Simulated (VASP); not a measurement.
# A VASP study of TiGe (AM05): structure first, properties next, part 2 of 2

Aim: relax TiGe, then compute properties on the relaxed cell. The cell is invented: it takes the structure of a Materials Project entry for ZrTi (space group 123 there), with some of its atoms replaced by other elements, volume scaled by an estimate. It may not be a known or stable phase. Left out of this account: 1 further run (bands with HSE06: it ended just at its time limit, and its output was not read). The atoms of the start are displaced at random from the sites of a P4/mmm cell.

VASP 6.6.1, plane waves and PAW; the level of theory is named at each step.

So far. Step 4 (Density, ELF and potential (AM05)): In this run the pressure is 0.08 GPa, small enough to go on. Step 5 (Bands along the symmetry lines (AM05)): There is no gap at this level. The relaxed cell has a = 2.836, c = 3.770 Å (conventional setting).

### 6. Total and projected DOS (AM05) (continued)

The density of states has structure finer than the step of the table below, so its rows give means over 0.5 eV, whole bins alone (the curve runs from -12.0 to 6.54 eV). Peaks (eV: height): total -0.69: 2.50, 1.30: 3.59, 2.52: 2.21, 3.21: 2.07; Ti d -0.69: 1.50, 1.30: 2.65, 2.52: 1.49, 3.21: 1.33; Ge p -3.98: 0.343, -3.02: 0.425, 3.38: 0.192, 5.03: 0.307; Ge s -8.91: 0.372, -0.25: 0.059, 3.17: 0.143.

States under -12.0 eV and over 6.5 eV are left out. The density of states by energy, zero at the Fermi level; means over each step; values in states/eV/cell:

```csv
energy (eV),total,Ti d,Ge p,Ge s
-11.5,0.275,0.00130,0.00503,0.137
-11.0,0.393,0.00347,0.00961,0.199
-10.5,0.406,0.00635,0.0139,0.204
-10.0,0.428,0.0102,0.0173,0.215
-9.5,0.495,0.0161,0.0205,0.253
-9.0,0.641,0.0287,0.0226,0.338
-8.5,0.405,0.0212,0.0195,0.209
-8.0,0.282,0.0180,0.0166,0.142
-7.5,0.209,0.0165,0.0134,0.103
-7.0,0.160,0.0159,0.00988,0.0788
-6.5,0.111,0.0102,0.0137,0.0394
-6.0,0.202,0.0121,0.0493,0.0174
-5.5,0.348,0.0214,0.0963,0.0128
-5.0,0.575,0.0418,0.169,0.0148
-4.5,0.992,0.107,0.295,0.0209
-4.0,1.07,0.185,0.302,0.0205
-3.5,1.13,0.223,0.296,0.0163
-3.0,1.46,0.335,0.382,0.0171
-2.5,1.03,0.322,0.251,0.0122
-2.0,0.581,0.188,0.128,0.0157
-1.5,0.738,0.329,0.109,0.0221
-1.0,1.63,0.893,0.130,0.0371
-0.5,1.70,0.971,0.117,0.0424
0.0,1.01,0.585,0.0671,0.0239
0.5,1.75,1.13,0.0967,0.0154
1.0,2.90,2.04,0.138,0.0272
1.5,2.95,2.20,0.103,0.0446
2.0,1.79,1.25,0.0829,0.0676
2.5,1.89,1.27,0.126,0.105
3.0,1.67,1.08,0.128,0.124
3.5,1.59,1.01,0.154,0.0894
4.0,0.570,0.260,0.101,0.0429
4.5,0.879,0.390,0.196,0.0318
5.0,1.06,0.427,0.282,0.0284
5.5,0.951,0.357,0.242,0.0216
6.0,1.04,0.357,0.216,0.0209
```

The finer mesh and the other smearing move the Fermi level by +0.04 eV from the 7×7×5 run, a small shift, which tests the Fermi level alone. Of the states within 0.3 eV of the Fermi level, the largest shares in the PAW spheres are Ti d 58 % and Ge p 7 %. The rest lies in smaller channels or between the spheres.

### 7. Vibrations at Γ (AM05)

Zone-centre modes test whether the atoms sit at a minimum within this cell. IBRION = 8 takes the force constants from linear response, which needs tightly converged orbitals.

Contents of INCAR:

```
SYSTEM = TiGe
PREC = Accurate
ENCUT = 410
EDIFF = 1E-08
NELM = 100
ISMEAR = 1
SIGMA = 0.2
LREAL = .FALSE.
ALGO = Normal
GGA = AM
NBANDS = 19
LORBIT = 11
LWAVE = .FALSE.
LCHARG = .FALSE.
IBRION = 8
ISIF = 2
```

Contents of POSCAR:

```
TiGe
1.0
    2.8358654604      0.0000000000      0.0000000000
    0.0000000000      2.8358654604      0.0000000000
    0.0000000000      0.0000000000      3.7701852880
Ge Ti
1 1
Direct
    0.5000000000      0.5000000000      0.5000000000
    0.0000000000      0.0000000000      0.0000000000
```

Contents of KPOINTS:

```
Automatic mesh
0
Gamma
14 14 10
0 0 0
```

Potentials, in the order of the species: Ge_d and Ti_sv (PBE family, release 64).

Run with:

```console
$ mpirun -np 1 vasp_std
```

Elapsed: 26 min, on 1 MPI rank of AMD EPYC 7R43, shared host; peak memory 0.41 GiB.

Energies printed during the response cycles are not total energies of the cell.

Numbers from this step:

| Property | Result |
| --- | --- |
| bands | 19 |
| irreducible k-points | 216 |
| pressure of the cell | 0.3521 GPa |
| largest force of the cell | 0 eV/Å |
| Fermi energy | 9.735 eV |

The modes at Γ (shares of kinetic energy by element, %):

```csv
mode,frequency (cm⁻¹),symmetry,Ge %,Ti %
1,-0.2,acoustic,60,40
2,0.0,acoustic,60,40
3,0.0,acoustic,60,40
4,159.3,Eu,40,60
5,159.3,Eu,40,60
6,289.8,A2u,40,60
```

Displacements in mode 4 (159.3 cm⁻¹), the largest set to 1:
```
Ge1  0.00  0.66  0.00
Ti2  0.00 -1.00  0.00
```

Displacements in mode 6 (289.8 cm⁻¹), the largest set to 1:
```
Ge1  0.00  0.00 -0.66
Ti2  0.00  0.00  1.00
```

The three acoustic modes lie within 0.2 cm⁻¹ of zero, and all others are real. By the characters of their eigenvectors the optical modes sort into (cm⁻¹) infrared active: Eu 159, A2u 290.

### 8. A semilocal run for the hybrid's start

This step: PBE; plane waves and PAW (Ge_d, Ti_sv); invented cell (VASP 6.6.1).

A hybrid converges badly from random orbitals, so a cheap semilocal run writes a WAVECAR on the same mesh first.

Contents of INCAR:

```
SYSTEM = TiGe
PREC = Accurate
ENCUT = 410
EDIFF = 1E-05
NELM = 100
ISMEAR = 0
SIGMA = 0.05
LREAL = .FALSE.
ALGO = Normal
GGA = PE
NBANDS = 19
LORBIT = 11
LWAVE = .TRUE.
LCHARG = .FALSE.
```

POSCAR is that of step 7.

Contents of KPOINTS:

```
Automatic mesh
0
Gamma
5 5 4
0 0 0
```

Run with:

```console
$ mpirun -np 1 vasp_std
```

Wall time 8.2 s (1 MPI rank); peak memory 0.09 GiB.

At this level the cell is under a pressure of 6.4 GPa, so at these settings it is away from equilibrium.

This step gave:

| Property | Result |
| --- | --- |
| SCF cycles | 12 |
| irreducible k-points | 18 |
| free energy (TOTEN) | -13.10 eV |
| energy at zero smearing | -13.10 eV |
| Fermi energy | 9.883 eV |
| pressure | 6.391 GPa |

### 9. Field gradients at the nuclei (AM05)

This step: AM05; plane waves and PAW (Ge_d, Ti_sv); invented cell (VASP 6.6.1).

Field gradients probe how far the charge around each nucleus departs from cubic symmetry; LASPH keeps the non-spherical terms inside the spheres.

Contents of INCAR:

```
SYSTEM = TiGe
PREC = Accurate
ENCUT = 410
EDIFF = 1E-07
NELM = 100
ISMEAR = 0
SIGMA = 0.05
LREAL = .FALSE.
ALGO = Normal
GGA = AM
NBANDS = 19
LORBIT = 11
LWAVE = .FALSE.
LCHARG = .FALSE.
LEFG = .TRUE.
LASPH = .TRUE.
```

POSCAR is that of step 8.

Contents of KPOINTS:

```
Automatic mesh
0
Gamma
7 7 5
0 0 0
```

Run with:

```console
$ mpirun -np 1 vasp_std
```

Run time: 20 s. Hardware: 1 MPI rank; peak memory 0.1 GiB.

Numbers from this step:

* SCF cycles: 15
* irreducible k-points: 30
* free energy (TOTEN): -13.83 eV
* energy at zero smearing: -13.83 eV
* Fermi energy: 9.631 eV
* pressure: 0.07121 GPa

Electric field gradients, by row:

```csv
atom,Vxx (V/Å²),Vyy (V/Å²),Vzz (V/Å²),asymmetry
Ge1,58.53,58.53,-117.1,0
Ti2,-9.901,-9.901,19.8,0
```

The largest gradient, -117.05 V/Å², sits on Ge1; times the quadrupole moment of a nucleus that has one, it gives the coupling that NMR and NQR see.

### 10. Summary of results

| Property | Result |
| --- | --- |
| relaxed volume | 15.16 Å³/atom |
| relaxed conventional cell a, b, c | 2.836, 2.836, 3.770 Å |
| space group after relaxing, within 0.02 Å | P4/mmm (No. 123) |
| band gap | none, a metal |
| DOS at the Fermi level | 0.791 states/eV/cell |
| highest zone-centre mode | 290 cm⁻¹ |
| largest field gradient Vzz | -117.05 V/Å² on Ge1 |

In words: With AM05, TiGe relaxes to 15.16 Å³/atom in space group P4/mmm and comes out as a metal. Bands along the symmetry lines (AM05): Of the bands kept, 3 cross the Fermi level on this path. Vibrations at Γ (AM05): The highest mode in this list at Γ, 289.8 cm⁻¹, has its largest share on Ti (60 % of the kinetic energy). Spin-orbit coupling is left out; it would split some degenerate bands. The k-sampling is coarse for a metal, so the Fermi level, pressures and the shape of the cell carry errors. Modes at Γ alone can't show that the crystal is stable at other wave vectors. No search among competing phases was made. All values are for a static lattice at zero temperature.

[Lines on the potential files, build, host, timing and source positions are cut from VASP's logs without a mark.]

[Logs are printed without paths, hosts, clocks, repeated set-up lines and the standing remarks that a program may print on its own settings, such as how far it seeks lower states.]

[Hosts, paths, dates, database ids (printed as entryN), source tags and the programs' standing remarks are cut or masked in the printed files.]

[A measured line is paired with the nearest computed mode of its activity, which favours agreement.]

[In band tables of VASP the shares of atoms and orbitals are scaled to a sum of 1 inside the atoms' spheres.]
